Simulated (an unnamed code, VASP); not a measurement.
# Cross-check of Ba2TeSe between VASP and the unnamed code, part 2 of 2

Wanted: the spread between two codes on one cell, functional and k mesh. The cell is invented: As first built, before any earlier steps moved the atoms (in the runner's words): it takes the TePb2Se structure with some of its atoms replaced by other elements, volume scaled by an estimate. It may not be a known or stable phase. The cell is taken from a series of VASP runs on this material, whose earlier steps may have relaxed, scaled or displaced it; both programs get it as it stands.

VASP 6.6.1 and the unnamed code.

So far: The structure; VASP: band structure, RPBE; the unnamed code: band structure, RPBE.

## Step 4: Differences

Known differences besides the potentials themselves: the data sets hold 52 valence electrons in the unnamed code (default PAW (the set named soft_2) files) and 32 in VASP; the cutoff is 420 eV in the unnamed code and 400 eV in VASP; the unnamed code makes its cores anew for this functional, VASP keeps those of its PBE data sets; VASP leaves aspherical gradient terms in its spheres out (LASPH is not set), the unnamed code keeps them. Total energies have different zeros and are not compared.

The two programs side by side:

| quantity | unnamed code | VASP | difference |
| --- | --- | --- | --- |
| pressure (GPa) | -0.29 | 0.00 | -0.30 |
| gap over the path points (eV) | 1.931 | 1.859 | +0.072 |

Levels at points of the path, from each program's valence-band top (eV; 4 filled, then empty):

| k (reciprocal lattice) | unnamed code | VASP |
| --- | --- | --- |
| 0.000 0.000 0.000 | -1.09 -0.12 0.00 0.00 2.78 3.29 3.29 | -1.13 -0.11 0.00 0.00 2.71 3.21 3.21 |
| 0.133 0.000 0.000 | -1.06 -0.50 -0.23 -0.10 3.13 3.17 3.58 | -1.10 -0.52 -0.24 -0.11 3.07 3.11 3.52 |
| 0.300 0.000 0.000 | -0.98 -0.84 -0.58 -0.35 2.87 3.57 4.02 | -1.02 -0.89 -0.61 -0.38 2.82 3.54 3.98 |
| 0.467 0.000 0.000 | -0.96 -0.94 -0.82 -0.48 2.87 3.09 4.77 | -1.01 -0.98 -0.86 -0.52 2.83 3.06 4.75 |
| 0.500 0.037 -0.037 | -0.96 -0.96 -0.80 -0.52 2.96 3.16 4.64 | -1.01 -1.00 -0.84 -0.56 2.92 3.13 4.61 |
| 0.500 0.100 -0.100 | -0.95 -0.95 -0.74 -0.67 3.39 3.66 4.10 | -1.00 -0.99 -0.79 -0.71 3.37 3.65 4.08 |
| 0.500 0.162 -0.162 | -0.94 -0.86 -0.83 -0.78 3.48 3.71 4.09 | -0.98 -0.91 -0.88 -0.83 3.46 3.69 4.08 |
| 0.771 0.500 0.229 | -1.02 -0.81 -0.80 -0.71 3.00 3.20 4.74 | -1.07 -0.85 -0.84 -0.75 2.96 3.16 4.72 |
| 0.667 0.500 0.333 | -0.96 -0.56 -0.55 -0.48 2.76 2.94 4.11 | -1.00 -0.60 -0.58 -0.52 2.72 2.89 4.07 |
| 0.563 0.500 0.437 | -0.92 -0.73 -0.34 -0.32 3.14 3.28 3.82 | -0.96 -0.76 -0.37 -0.35 3.10 3.23 3.77 |

Among the levels compared at these points, filled levels agree within 53 meV and empty ones within 73 meV.

## Step 5: unnamed code: single point, RPBE

A single point gives forces, pressure and levels at one fixed geometry, so differences don't come from the geometry; what else differs is listed under the comparison.

The cell is taken from a series of VASP runs on this material, whose earlier steps may have relaxed, scaled or displaced it; both programs get it as it stands.

The input, input.yaml:

```yaml
crystal:
  lattice:
    - [2.4661263638, 1.4238183138, 8.0763280829]
    - [-2.4661263638, 1.4238183138, 8.0763280829]
    - [0.0, -2.8476366275, 8.0763280829]
  atoms:
    - { symbol: Ba, position: [0.7453535018, 0.7453535018, 0.7453535018] }
    - { symbol: Ba, position: [0.2546464982, 0.2546464982, 0.2546464982] }
    - { symbol: Te, position: [0.5, 0.5, 0.5] }
    - { symbol: Se, position: [0.0, 0.0, 0.0] }
hamiltonian:
  xc: rpbe
  pseudopotentials: { kind: paw }
kpoints:
  mp_grid: { grid: [7, 7, 7] }
scf:
  occupations: { method: tetrahedron }
output:
  forces: true
  stress: true
  write_density: true
  write_potential: true
  elf: true
  volumetric_format: npy
```

Started as:

```sh
> dft run input.yaml --threads 2 --pin off --max-ram 4608MiB --backend cpu --events-out ev --progress --plain --runs-dir out
```

Numbers of over 12 decimals in the logs are rounded to 6 here.

Output:

```text
Warning: output.forces, output.stress, relax.cell or npt_langevin: where a Kohn–Sham band that disperses or a degenerate level is filled in part under the method tetrahedron, the forces or the stress that this run publishes need not agree with its energy (scf.occupations.method in the input reference, under Limitations); prefer a smearing scheme for the forces or the stress
[...]
k-point 0: bands = [... 22 lower, 4.7830, 5.7535, 5.8686, 5.8686, 8.6464, 9.1545, 9.1554, 9.1554, ... 2 higher]
  k-point 1: bands = [... 22 lower, 4.8162, 5.3257, 5.6201, 5.7513, 8.9866, 9.0736, 9.4934, 9.5191, ... 2 higher]
  k-point 2: bands = [... 22 lower, 4.8823, 5.0325, 5.3188, 5.5370, 8.7564, 9.4748, 9.8329, 10.2118, ... 2 higher]
  k-point 43: bands = [... 22 lower, 4.9165, 5.2372, 5.4927, 5.5796, 8.7556, 9.3199, 9.7308, 9.7677, ... 2 higher]
[key lines of the parts left out:]
SCF converged after 7 iterations
Free energy (F): -24390.111621 eV
Fermi energy:    5.868644 eV
P = ⅓ Tr σ = -0.2947 GPa (-2.947 kbar)
```

It took 9 s on 2 threads of Arm Neoverse V1, shared host; peak memory 0.56 GiB.

The run ends at a pressure of -0.29 GPa, with forces up to 0.0060 eV/Å.

## Step 6: VASP: single point, RPBE

The same cell, functional, mesh and smearing now go to VASP, with its own data sets and cutoff.

The input, INCAR:

```
SYSTEM = Ba2TeSe
PREC = Accurate
ENCUT = 400
EDIFF = 1E-06
NELM = 100
ISMEAR = -5
SIGMA = 0.05
LREAL = .FALSE.
ALGO = Normal
GGA = RP
NBANDS = 30
LORBIT = 11
LWAVE = .FALSE.
LCHARG = .FALSE.
KPAR = 2
NEDOS = 2001
```

The input, POSCAR:

```
Ba2TeSe
1.0
    2.4661263638      1.4238183138      8.0763280829
   -2.4661263638      1.4238183138      8.0763280829
    0.0000000000     -2.8476366275      8.0763280829
Ba Te Se
2 1 1
Direct
    0.7453535018      0.7453535018      0.7453535018
    0.2546464982      0.2546464982      0.2546464982
    0.5000000000      0.5000000000      0.5000000000
    0.0000000000      0.0000000000      0.0000000000
```

The input, KPOINTS:

```
Automatic mesh
0
Gamma
7 7 7
0 0 0
```

PAW data sets: Ba_sv, Te and Se (PBE family, release 64).

Started as:

```sh
> mpirun -np 2 vasp_std
```

Output:

```text
[banner, memory and clock lines left out]
running    2 mpi-ranks, on    1 nodes
[...]
[... a notice as in an earlier step ...]

 LDA part: xc-table for (Slater+PW92), standard interpolation
 POSCAR, INCAR and KPOINTS ok, starting setup
[...]
entering main loop
       N       E                     dE             d eps       ncg     rms          rms(c)
DAV:   1     0.172056847607E+03    0.17206E+03   -0.10746E+04  2640   0.723E+02
DAV:   2    -0.517652045403E+01   -0.17723E+03   -0.16561E+03  3592   0.163E+02
DAV:   3    -0.169709758983E+02   -0.11794E+02   -0.11693E+02  3496   0.433E+01
DAV:   4    -0.173383999916E+02   -0.36742E+00   -0.36692E+00  3944   0.660E+00
[...]
DAV:  14    -0.170010873095E+02   -0.10186E-05   -0.10410E-06  3050   0.397E-03    0.244E-03
DAV:  15    -0.170010885711E+02   -0.12616E-05   -0.22051E-06  2732   0.567E-03    0.176E-03
DAV:  16    -0.170010885619E+02    0.92198E-08   -0.18557E-07  2164   0.203E-03
   1 F= -.17001089E+02 E0= -.17001089E+02  d E =0.000000E+00
```

OUTCAR, selected parts (step 6):

```text
  Total       -0.0157219     -0.0157219      0.0216757      0.0000000      0.0000000      0.0000000
  in kB       -0.1480404     -0.1480404      0.2041030      0.0000000      0.0000000      0.0000000
  external PRESSURE =      -0.0306593 kB  Pullay stress =       0.0000000 kB

 POSITION                                       TOTAL-FORCE (eV/Angst)
 -----------------------------------------------------------------------------------
      0.00000      0.00000     18.05916        -0.000000      0.000000      0.007605
      0.00000      0.00000      6.16983        -0.000000     -0.000000     -0.007605
      0.00000      0.00000     12.11449         0.000000     -0.000000      0.000000
      0.00000      0.00000      0.00000        -0.000000     -0.000000     -0.000000
 -----------------------------------------------------------------------------------
    total drift:                               -0.000000     -0.000000      0.000000

  FREE ENERGIE OF THE ION-ELECTRON SYSTEM (eV)
  ---------------------------------------------------
  free  energy   TOTEN  =       -17.0010885619 eV

  energy  without entropy=      -17.0010885619  energy(sigma->0) =      -17.00108856

[... 1 part as in an earlier step ...]

[... 2 further parts left out ...]
[key lines of the parts left out:]
E-fermi :   1.6084
```

The run ends at a pressure of 0.00 GPa, with forces up to 0.0076 eV/Å.

## Step 7: Comparison

The two programs side by side:

| quantity | unnamed code | VASP | difference |
| --- | --- | --- | --- |
| pressure (GPa) | -0.29 | 0.00 | -0.29 |
| gap on the k mesh (eV) | 1.978 | 1.907 | +0.071 |

A gap on the mesh is an upper bound, since the band edges may lie between its points.

## Step 8: VASP: electric field gradients, RPBE

Field gradients test the density near the nuclei, where the PAW reconstruction matters most.

The input, INCAR:

```
SYSTEM = Ba2TeSe
PREC = Accurate
ENCUT = 400
EDIFF = 1E-07
NELM = 100
ISMEAR = 0
SIGMA = 0.05
LREAL = .FALSE.
ALGO = Normal
GGA = RP
NBANDS = 22
LORBIT = 11
LWAVE = .FALSE.
LCHARG = .FALSE.
KPAR = 2
LEFG = .TRUE.
LASPH = .TRUE.
```

POSCAR is that of step 6.

The input, KPOINTS:

```
Automatic mesh
0
Gamma
5 5 5
0 0 0
```

Started as:

```sh
> mpirun -np 2 vasp_std
```

Output:

```text
[... set-up lines as in an earlier step ...]
 entering main loop
       N       E                     dE             d eps       ncg     rms          rms(c)
DAV:   1     0.191360387109E+03    0.19136E+03   -0.11213E+04   836   0.984E+02
DAV:   2    -0.288164793124E+01   -0.19424E+03   -0.18543E+03  1094   0.209E+02
DAV:   3    -0.168171742829E+02   -0.13936E+02   -0.13858E+02  1146   0.605E+01
DAV:   4    -0.173364985788E+02   -0.51932E+00   -0.51886E+00  1338   0.100E+01
[...]
DAV:  15    -0.170001674238E+02   -0.45988E-06   -0.35061E-07   870   0.380E-03    0.230E-03
DAV:  16    -0.170001677451E+02   -0.32130E-06   -0.55765E-07   926   0.340E-03    0.114E-03
DAV:  17    -0.170001677149E+02    0.30210E-07   -0.79899E-08   748   0.150E-03
ion   1
     0.0000000     0.0000000     0.0000001    -0.0150766     0.0000000     0.0000246
     0.0000600     0.0000000     0.0000001    -0.0150766     0.0000000     0.0000246
     0.0000826     0.0000000     0.0000001    -0.0150766     0.0000000     0.0000246
     0.0001137     0.0000000     0.0000001    -0.0150766     0.0000000     0.0000246
[...]
0.0000000    -0.0000000     0.0000000   -19.1826352     0.0000000     0.0007197
     0.0000585    -0.0000000     0.0000000   -19.1785710     0.0000000     0.0007195
     0.0000806    -0.0000000     0.0000000   -19.1764515     0.0000000     0.0007194
     0.0001110    -0.0000000     0.0000000   -19.1731053     0.0000000     0.0007193
     0.0001528    -0.0000000     0.0000000   -19.1678458     0.0000000     0.0007191

ion   4
     0.0000000    -0.0000000     0.0000000     0.1498953     0.0000000     0.0000120
     0.0000499    -0.0000000     0.0000000     0.1498953     0.0000000     0.0000120
     0.0000687    -0.0000000     0.0000000     0.1498953     0.0000000     0.0000120
     0.0000946    -0.0000000     0.0000000     0.1498953     0.0000000     0.0000120
     0.0001302    -0.0000000     0.0000000     0.1498953     0.0000000     0.0000120

     0.0000000    -0.0000000     0.0000000    10.5001229     0.0000000     0.0004941
     0.0000499    -0.0000000     0.0000000    10.4996865     0.0000000     0.0004940
     0.0000687    -0.0000000     0.0000000    10.4994433     0.0000000     0.0004940
     0.0000946    -0.0000000     0.0000000    10.4990499     0.0000000     0.0004940
     0.0001302    -0.0000000     0.0000000    10.4984171     0.0000000     0.0004940

   1 F= -.17000168E+02 E0= -.17000168E+02  d E =-.200390E-16
```

OUTCAR, selected parts (step 8):

```text
  Total       -0.0072193     -0.0072193      0.0219596      0.0000000      0.0000000      0.0000000
  in kB       -0.0679781     -0.0679780      0.2067762      0.0000000      0.0000000      0.0000000
  external PRESSURE =       0.0236067 kB  Pullay stress =       0.0000000 kB

 POSITION                                       TOTAL-FORCE (eV/Angst)
 -----------------------------------------------------------------------------------
      0.00000      0.00000     18.05916         0.000000      0.000000      0.008287
      0.00000      0.00000      6.16983         0.000000     -0.000000     -0.008287
      0.00000      0.00000     12.11449        -0.000000      0.000000      0.000000
      0.00000      0.00000      0.00000         0.000000      0.000000      0.000000
 -----------------------------------------------------------------------------------
    total drift:                               -0.000000     -0.000000      0.000000

  FREE ENERGIE OF THE ION-ELECTRON SYSTEM (eV)
  ---------------------------------------------------
  free  energy   TOTEN  =       -17.0001677149 eV

  energy  without entropy=      -17.0001677149  energy(sigma->0) =      -17.00016771

[... 1 part as in an earlier step ...]

[... 2 further parts left out ...]
[key lines of the parts left out:]
E-fermi :   1.8731
```

The run ends at a pressure of 0.00 GPa, with forces up to 0.0083 eV/Å.

## Step 9: unnamed code: electric field gradients, RPBE

The same cell, functional, mesh and smearing now go to the unnamed code, which takes its cutoff from its data sets.

The cell is taken from a series of VASP runs on this material, whose earlier steps may have relaxed, scaled or displaced it; both programs get it as it stands.

input.yaml, the sections that differ from step 5:

```yaml
kpoints:
  mp_grid: { grid: [5, 5, 5] }
scf:
  occupations: { method: gaussian, width: 0.05 }
  n_extra_bands: 5
output:
  forces: true
  stress: true
  eigenvalues: true
  efg: {}
# crystal, hamiltonian: as in step 5
```

Started as:

```sh
> dft run input.yaml --threads 2 --pin off --max-ram 4608MiB --backend cpu --events-out ev --progress --plain --runs-dir out
```

Output:

```text
[...]
Te, Ba: output.efg is read without spin–orbit coupling, which moves field gradients at and beside such atoms by some per cent and up to a factor of two; PAW files take it under magnetization.noncollinear and magnetization.spin_orbit
[...]
Crystal: 4 atoms, lattice volume = 170.151 Å³
[...]
k-point 0: bands = [... 22 lower, 4.7834, 5.7542, 5.8694, 5.8694, 8.6469, 9.1547, 9.1556, 9.1556, ... 1 higher]
  k-point 1: bands = [... 22 lower, 4.8426, 5.1127, 5.5028, 5.6657, 8.8831, 9.3027, 9.7760, 9.7763, ... 1 higher]
  k-point 2: bands = [... 22 lower, 4.9209, 4.9465, 5.1195, 5.4160, 8.7080, 9.1129, 10.4225, 10.6911, ... 1 higher]
  k-point 18: bands = [... 22 lower, 4.8839, 5.3209, 5.4394, 5.5961, 8.4857, 9.4411, 9.6994, 9.8357, ... 1 higher]
[key lines of the parts left out:]
SCF converged after 7 iterations
Free energy (F): -24390.110685 eV
Fermi energy:    6.879019 eV
P = ⅓ Tr σ = -0.2915 GPa (-2.915 kbar)
```

Wall time 5.4 s (2 threads); peak memory 0.56 GiB.

The run ends at a pressure of -0.29 GPa, with forces up to 0.0067 eV/Å.

## Step 10: Differences

What differs besides the data sets and the points named for the pairs above, as far as they apply: the unnamed code adds the response of the frozen cores to the gradients, VASP leaves it out. Total energies have different zeros and are not compared.

Both answers:

| quantity | unnamed code | VASP | difference |
| --- | --- | --- | --- |
| pressure (GPa) | -0.29 | 0.00 | -0.29 |
| gap on the k mesh (eV) | 2.021 | 1.951 | +0.069 |
| Vzz at Ba1 (V/Å²) | 2.1 | 2.2 | -0.1 |
| Vzz at Ba2 (V/Å²) | 2.1 | 2.2 | -0.1 |
| Vzz at Te3 (V/Å²) | 25.9 | 24.3 | +1.6 |
| Vzz at Se4 (V/Å²) | -13.9 | -13.3 | -0.6 |

A gap on the mesh is an upper bound, since the band edges may lie between its points.

## Step 11: Results

```json
{
  "difference in gap over the path points (band structure, RPBE)": "0.072 eV",
  "difference in gap on the k mesh (single point, RPBE)": "0.071 eV",
  "difference in Vzz at Te3 (electric field gradients, RPBE)": "1.6 V/Å²",
  "difference in gap on the k mesh (electric field gradients, RPBE)": "0.069 eV"
}
```

The difference in gap over the path points is 0.072 eV (band structure, RPBE), within the 0.08 eV picked in this series as the mark of a large difference. 2 further runs of this series are not shown here. Such differences can come from data sets, numerical settings and the points named under the comparisons, not from the functional's error against experiment.

[Lines on the potential files, build, host, timing and source positions are cut from VASP's logs without a mark.]

[Logs are printed without paths, hosts, clocks, repeated set-up lines and the standing remarks that a program may print on its own settings, such as how far it seeks lower states.]

[Hosts, paths, dates, database ids (printed as entryN), source tags and the programs' standing remarks are cut or masked in the printed files.]
